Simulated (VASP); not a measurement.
# Ta5Si3N (P6_3/mcm) in VASP: single point with r2SCAN

Aim: the single point of Ta5Si3N with r2SCAN.

All numbers are computed with VASP 6.6.1; they aren't measurements. Logs are shortened: lines on timing, memory, paths and dates and some standing lists are left out, and cuts for length are marked.

## (1) The cell of the first run

Symmetry: P6_3/mcm, No. 193, hexagonal system. The conventional cell has a = 7.473 Å, b = 7.473 Å, c = 5.419 Å, α = 90.00°, β = 90.00°, γ = 120.00°. Within 3.1 Å of Ta (site symmetry m2m) lie 2 N at 2.21 Å and 5 Si at 2.63 to 3.00 Å and 2 Ta at 3.03 Å. Within 3.5 Å of Ta (site symmetry 32) lie 6 Si at 2.64 Å and 8 Ta at 2.71 to 3.23 Å. Within 3.5 Å of Si (site symmetry m2m) lie 9 Ta at 2.63 to 3.00 Å and 2 Si at 3.06 Å and 2 N at 3.32 Å. Within 2.9 Å of N (site symmetry -3m) lie 6 Ta at 2.21 Å and 2 N at 2.71 Å.

## (2) Single point, r2SCAN

Contents of POSCAR:

```
Ta5Si3N
1.0
    7.4728365134      0.0000000000      0.0000000000
   -3.7364182567      6.4716662589      0.0000000000
    0.0000000000      0.0000000000      5.4186570000
Ta Si N
10 6 2
Direct
    0.0000000000      0.7656307926      0.2500000000
    0.0000000000      0.2343692074      0.7500000000
    0.2343692074      0.2343692074      0.2500000000
    0.7656307926      0.7656307926      0.7500000000
    0.7656307926      0.0000000000      0.2500000000
    0.2343692074      0.0000000000      0.7500000000
    0.6666666667      0.3333333333      0.0000000000
    0.3333333333      0.6666666667      0.0000000000
    0.3333333333      0.6666666667      0.5000000000
    0.6666666667      0.3333333333      0.5000000000
    0.0000000000      0.4053111586      0.2500000000
    0.0000000000      0.5946888414      0.7500000000
    0.5946888414      0.5946888414      0.2500000000
    0.4053111586      0.4053111586      0.7500000000
    0.4053111586      0.0000000000      0.2500000000
    0.5946888414      0.0000000000      0.7500000000
    0.0000000000      0.0000000000      0.0000000000
    0.0000000000      0.0000000000      0.5000000000
```

Contents of INCAR.step1:

```
PREC     = Accurate       # precision mode
ENCUT    = 520            # plane-wave cutoff, eV
ISMEAR   = 0              # smearing method
SIGMA    = 0.1            # smearing width, eV
LREAL    = Auto         
LASPH    = T              # aspherical terms in the spheres
NELM     = 60             # most SCF steps
NBANDS   = 87             # bands
GGA      = PE             # functional
ALGO     = Normal         # electronic algorithm
EDIFF    = 1E-4           # SCF threshold, eV
LWAVE    = T              # write WAVECAR
LCHARG   = F              # write CHGCAR
KPAR     = 4
```

Contents of INCAR.step2:

```
PREC     = Accurate       # precision mode
ENCUT    = 520            # plane-wave cutoff, eV
EDIFF    = 1E-6           # SCF threshold, eV
ISMEAR   = 0              # smearing method
SIGMA    = 0.1            # smearing width, eV
LREAL    = Auto         
LASPH    = T              # aspherical terms in the spheres
NELM     = 60             # most SCF steps
ALGO     = Normal         # electronic algorithm
ISIF     = 2              # what is computed and relaxed
LWAVE    = F              # write WAVECAR
LCHARG   = F              # write CHGCAR
METAGGA  = R2SCAN         # meta-GGA
LMIXTAU  = T            
NBANDS   = 87             # bands
ISTART   = 1            
KPAR     = 4
```

Contents of KPOINTS:

```
Automatic mesh
0
Gamma
  6 6 8
```

Potentials or basis: VASP PAW PBE potentials, release 64 (Ta_pv, Si, N).

Command:

```sh
$ cat potpaw_PBE.64/Ta_pv/POTCAR potpaw_PBE.64/Si/POTCAR potpaw_PBE.64/N/POTCAR > POTCAR
$ cp INCAR.step1 INCAR
$ mpirun -np 4 vasp_std > vasp.out
$ cp INCAR.step2 INCAR
$ mpirun -np 4 vasp_std > vasp.out
```

OUTCAR:

```text
PREC = Accurate
   ENCUT = 520
   EDIFF = 1E-6
   ISMEAR = 0
   LREAL = Auto
   LASPH = T
   NELM = 60
   ISIF = 2
   METAGGA = R2SCAN
   ISTART = 1

 ion  position               nearest neighbor table
   1  0.000  0.766  0.250-  17 2.21  18 2.21  15 2.63  13 2.63  11 2.69  12 3.00  12 3.00   3 3.03
                             5 3.03   6 3.23   6 3.23   4 3.23   4 3.23   9 3.23   8 3.23  10 3.23
   2  0.000  0.234  0.750-  17 2.21  18 2.21  16 2.63  14 2.63  12 2.69  11 3.00  11 3.00   4 3.03
                             6 3.03   5 3.23   5 3.23   3 3.23   3 3.23  10 3.23   7 3.23   8 3.23
   3  0.234  0.234  0.250-  17 2.21  18 2.21  15 2.63  11 2.63  13 2.69  14 3.00  14 3.00   1 3.03
                             5 3.03   6 3.23   6 3.23   2 3.23   2 3.23   9 3.23   8 3.23  10 3.23
   4  0.766  0.766  0.750-  17 2.21  18 2.21  16 2.63  12 2.63  14 2.69  13 3.00  13 3.00   2 3.03
                             6 3.03   5 3.23   5 3.23   1 3.23   1 3.23  10 3.23   7 3.23   8 3.23
   5  0.766  0.000  0.250-  17 2.21  18 2.21  11 2.63  13 2.63  15 2.69  16 3.00  16 3.00   3 3.03
                             1 3.03   4 3.23   2 3.23   4 3.23   2 3.23  10 3.23   7 3.23   8 3.23
   6  0.234  0.000  0.750-  17 2.21  18 2.21  12 2.63  14 2.63  16 2.69  15 3.00  15 3.00   4 3.03
                             2 3.03   1 3.23   1 3.23   3 3.23   3 3.23   9 3.23   8 3.23  10 3.23
   7  0.667  0.333  0.000-  16 2.64  11 2.64  15 2.64  12 2.64  13 2.64  14 2.64  10 2.71  10 2.71
                             5 3.23   2 3.23   1 3.23   6 3.23   4 3.23   3 3.23
   8  0.333  0.667  0.000-  15 2.64  12 2.64  16 2.64  11 2.64  14 2.64  13 2.64   9 2.71   9 2.71
                             6 3.23   1 3.23   2 3.23   5 3.23   3 3.23   4 3.23
   9  0.333  0.667  0.500-  15 2.64  12 2.64  16 2.64  11 2.64  14 2.64  13 2.64   8 2.71   8 2.71
                             6 3.23   1 3.23   2 3.23   5 3.23   3 3.23   4 3.23
  10  0.667  0.333  0.500-  16 2.64  11 2.64  15 2.64  12 2.64  13 2.64  14 2.64   7 2.71   7 2.71
                             5 3.23   2 3.23   1 3.23   6 3.23   4 3.23   3 3.23
  11  0.000  0.405  0.250-   5 2.63   3 2.63   7 2.64  10 2.64   9 2.64   8 2.64   1 2.69   2 3.00
                             2 3.00  12 3.06  12 3.06
  12  0.000  0.595  0.750-   6 2.63   4 2.63   8 2.64   9 2.64   7 2.64  10 2.64   2 2.69   1 3.00
                             1 3.00  11 3.06  11 3.06
  13  0.595  0.595  0.250-   5 2.63   1 2.63   7 2.64  10 2.64   9 2.64   8 2.64   3 2.69   4 3.00
                             4 3.00  14 3.06  14 3.06
  14  0.405  0.405  0.750-   6 2.63   2 2.63   8 2.64   9 2.64   7 2.64  10 2.64   4 2.69   3 3.00
                             3 3.00  13 3.06  13 3.06
  15  0.405  0.000  0.250-   1 2.63   3 2.63   8 2.64   9 2.64   7 2.64  10 2.64   5 2.69   6 3.00
                             6 3.00  16 3.06  16 3.06
  16  0.595  0.000  0.750-   2 2.63   4 2.63   7 2.64  10 2.64   9 2.64   8 2.64   6 2.69   5 3.00
                             5 3.00  15 3.06  15 3.06
  17  0.000  0.000  0.000-   1 2.21   2 2.21   3 2.21   4 2.21   5 2.21   6 2.21
  18  0.000  0.000  0.500-   1 2.21   2 2.21   3 2.21   4 2.21   5 2.21   6 2.21

  LATTYP: Found a hexagonal cell.
 ALAT       =     7.4728365134
 C/A-ratio  =     0.7251138159

  Lattice vectors:

 A1 = (   7.4728365134,   0.0000000000,   0.0000000000)
 A2 = (  -3.7364182567,   6.4716662589,   0.0000000000)
 A3 = (   0.0000000000,   0.0000000000,   5.4186570000)

Analysis of symmetry for initial positions (statically):
=====================================================================
 Subroutine PRICEL returns:
 Original cell was already a primitive cell.

 Routine SETGRP: Setting up the symmetry group for a
 hexagonal supercell.

 Subroutine GETGRP returns: Found 24 space group operations
 (whereof 12 operations were pure point group operations)
 out of a pool of 24 trial point group operations.

The static configuration has the point symmetry D_3d.
 The point group associated with its full space group is D_6h.

Analysis of symmetry for dynamics (positions and initial velocities):
=====================================================================
 Subroutine PRICEL returns:
 Original cell was already a primitive cell.

 Routine SETGRP: Setting up the symmetry group for a
 hexagonal supercell.

 Subroutine GETGRP returns: Found 24 space group operations
 (whereof 12 operations were pure point group operations)
 out of a pool of 24 trial point group operations.

The dynamic configuration has the point symmetry D_3d.
 The point group associated with its full space group is D_6h.

 Subroutine INISYM returns: Found 24 space group operations
 (whereof 12 operations are pure point group operations),
 and found     1 'primitive' translations

----------------------------------------------------------------------------------------

[... 68 lines left out ...]
  Length of vectors
     0.025753285  0.025753285  0.023068447

  Shift w.r.t. Gamma in fractional coordinates (k-lattice)
     0.000000000  0.000000000  0.000000000

 Subroutine IBZKPT returns following result:
 ===========================================

 Found     35 irreducible k-points:

 Following reciprocal coordinates:
            Coordinates               Weight
  0.000000  0.000000  0.000000      1.000000
  0.166667  0.000000  0.000000      6.000000
  0.333333 -0.000000  0.000000      6.000000
  0.500000  0.000000  0.000000      3.000000
  0.166667  0.166667  0.000000      6.000000
  0.333333  0.166667  0.000000     12.000000
[... 16 lines left out ...]
  0.166667  0.000000  0.375000     12.000000
  0.333333 -0.000000  0.375000     12.000000
 [... further k-points ...]
   k-points           NKPTS =     35   k-points in BZ     NKDIM =     35   number of bands    NBANDS=     87
   number of dos      NEDOS =    301   number of ions     NIONS =     18
   total plane-waves  NPLWV = 125440
   dimension x,y,z NGX =    56 NGY =   56 NGZ =   40
   dimension x,y,z NGXF=   112 NGYF=  112 NGZF=   80
   ions per type =              10   6   2
   NGX,Y,Z   is equivalent  to a cutoff of  12.46, 12.46, 12.27 a.u.
   NGXF,Y,Z  is equivalent  to a cutoff of  24.92, 24.92, 24.54 a.u.
 SYSTEM =  unknown system
   PREC   = accura    normal or accurate (medium, high low for compatibility)
   ISTART =      1    job   : 0-new  1-cont  2-samecut
   ICHARG =      0    charge: 1-file 2-atom 10-const
   ISPIN  =      1    spin polarized calculation?
   LNONCOLLINEAR =      F non collinear calculations
   LSORBIT =      F    spin-orbit coupling
   LASPH  =      T    aspherical Exc in radial PAW
   ENCUT  =  520.0 eV  38.22 Ry    6.18 a.u.  13.89 13.89 10.08*2*pi/ulx,y,z
   NELM   =     60;   NELMIN=  2; NELMDL=  0     # of ELM steps
   EDIFF  = 0.1E-05   stopping-criterion for ELM
   LREAL  =      T    real-space projection
   EDIFFG = 0.1E-04   stopping-criterion for IOM
   NSW    =      0    number of steps for IOM
   IBRION =     -1    ionic relax: 0-MD 1-quasi-New 2-CG
   NFREE  =      0    steps in history (QN), initial steepest desc. (CG)
   ISIF   =      2    stress and relaxation
   ISYM   =      2    0-nonsym 1-usesym 2-fastsym
   POTIM  = 0.5000    time-step for ionic-motion
   TEBEG  =    0.0;   TEEND  =   0.0 temperature during run
   PSTRESS=    0.0 pullay stress
   NELECT =     144.0000    total number of electrons
   NUPDOWN=      -1.0000    fix difference up-down
   EMIN   =  10.00;   EMAX   =-10.00  energy-range for DOS
   EFERMI =   0.00;   METHOD = LEGACY
   ISMEAR =     0;   SIGMA  =   0.10  broadening in eV -4-tet -1-fermi 0-gaus
   EFERMI_NEDOS =   21; number of points for ismear=-14 and -15
   IALGO  =     38    algorithm
   IMIX   =      4    mixing-type and parameters
     AMIX     =   0.40;   BMIX     =  1.00
     AMIX_MAG =   1.60;   BMIX_MAG =  1.00
  volume/ion in A,a.u.               =      14.56        98.25
  Fermi-wavevector in a.u.,A,eV,Ry     =   1.340905  2.533942 24.463621  1.798025
  Thomas-Fermi vector in A             =   2.469181
   LORBIT       =      0    0 simple, 1 ext, 2 COOP (PROOUT), +10 PAW based schemes
   METAGGA = R2SCAN    functional components
   LHFCALC =     F    Hartree Fock is set to
   AEXX    =    0.0000 exact exchange contribution
   IVDW    =     0    specifies the selected vdW correction
   LEPSILON=     F    determine dielectric tensor
   LRPA    =     F    only Hartree local field effects (RPA)
 non-spin polarized calculation
 Gauss-broadening in eV      SIGMA  =   0.10
  energy-cutoff  :      520.00
  volume of cell :      262.06
 maximum number of plane-waves:      7100
 NGX is ok and might be reduce to    56
   NGX = 27   NGY = 27   NGZ = 21

 number of electron     144.0000022 magnetization

 Free energy of the ion-electron system (eV)
  ---------------------------------------------------
  ext. energy  EPLUGINS =         0.00000000
  ---------------------------------------------------
  free energy    TOTEN  =      -570.03035711 eV

  energy without entropy =     -570.00163071  energy(sigma->0) =     -570.01599391

 E-fermi :   8.4013     XC(G=0): -13.5105

 val. band max:        8.3959691741   @ k =   0.3333   0.1667   0.3750
 cond. band min:       8.4095661049   @ k =   0.5000   0.0000   0.2500
 fundamental gap:      0.0135969307
 Fermi energy:         8.4013005975

 k-point     1 :       0.0000    0.0000    0.0000
  band No.  band energies     occupation
      1     -28.4296      2.00000
      2     -28.3611      2.00000
      3     -28.3113      2.00000
      4     -28.1916      2.00000
      5     -28.1916      2.00000
      6     -28.1147      2.00000
[... 2077 lines left out ...]
     83      10.2406      0.00000
     84      10.6223      0.00000

 [... further k-points ...]

 [bands above 84 left out]

------------------------ aborting loop because EDIFF is reached ----------------------------------------

  FORCE on cell =-STRESS in cart. coord.  units (eV):
  Direction    XX          YY          ZZ          XY          YZ          ZX
  --------------------------------------------------------------------------------------
  -------------------------------------------------------------------------------------
  Total       -5.3671907     -5.3671907     -5.7528725      0.0000000     -0.0000000      0.0000000
  in kB      -32.8143915    -32.8143915    -35.1724056      0.0000000     -0.0000000      0.0000000
  external PRESSURE =     -33.6003962 kB  Pullay stress =       0.0000000 kB

 VOLUME and BASIS-vectors are now :
 -----------------------------------------------------------------------------
  energy-cutoff  :      520.00
  volume of cell :      262.06
      direct lattice vectors                 reciprocal lattice vectors
     7.472836513  0.000000000  0.000000000     0.133817995  0.077259855  0.000000000
    -3.736418257  6.471666259  0.000000000     0.000000000  0.154519711  0.000000000
     0.000000000  0.000000000  5.418657000     0.000000000  0.000000000  0.184547573

 POSITION                                       TOTAL-FORCE (eV/Angst)
 -----------------------------------------------------------------------------------
     -2.86072      4.95491      1.35466         0.021283     -0.036863      0.000000
     -0.87570      1.51676      4.06399        -0.021283      0.036863      0.000000
      0.87570      1.51676      1.35466         0.021283      0.036863      0.000000
      2.86072      4.95491      4.06399        -0.021283     -0.036863      0.000000
      5.72143      0.00000      1.35466        -0.042566     -0.000000      0.000000
      1.75140      0.00000      4.06399         0.042566     -0.000000      0.000000
[... 10 lines left out ...]
      0.00000      0.00000      0.00000        -0.000000     -0.000000      0.000000
      0.00000      0.00000      2.70933         0.000000     -0.000000      0.000000
 -----------------------------------------------------------------------------------
    total drift:                                0.000000     -0.000000      0.000000

  FREE ENERGIE OF THE ION-ELECTRON SYSTEM (eV)
  ---------------------------------------------------
  free  energy   TOTEN  =      -570.0303571131 eV

  energy  without entropy=     -570.0016307056  energy(sigma->0) =     -570.01599391
```

It took 23 min on 4 MPI ranks of Oxide Virtual Turin-like, shared host; peak memory 0.7 GiB.

Results:

- Free energy: -570.0304 eV
- Pressure: -3.4 GPa
- Largest force: 0.043 eV/Å
- Band gap on the k mesh: zero (bands 72 and 73 overlap by 1.79 eV)

Forces on the atoms (eV/Å):
```
Ta   0.021 -0.037  0.000
Ta  -0.021  0.037  0.000
Ta   0.021  0.037  0.000
Ta  -0.021 -0.037  0.000
Ta  -0.043  0.000  0.000
Ta   0.043  0.000  0.000
Ta   0.000  0.000  0.000
Ta   0.000  0.000  0.000
Ta   0.000  0.000  0.000
Ta   0.000  0.000  0.000
Si   0.002 -0.003  0.000
Si  -0.002  0.003  0.000
Si   0.002  0.003  0.000
Si  -0.002 -0.003  0.000
Si  -0.004  0.000  0.000
Si   0.004  0.000  0.000
N    0.000  0.000  0.000
N    0.000  0.000  0.000
```

Caveat: the cell stands under tension; the PAW data sets were made with another functional, which shifts forces and pressure a little; spin-orbit coupling is left out, which moves the levels of the heavy elements.
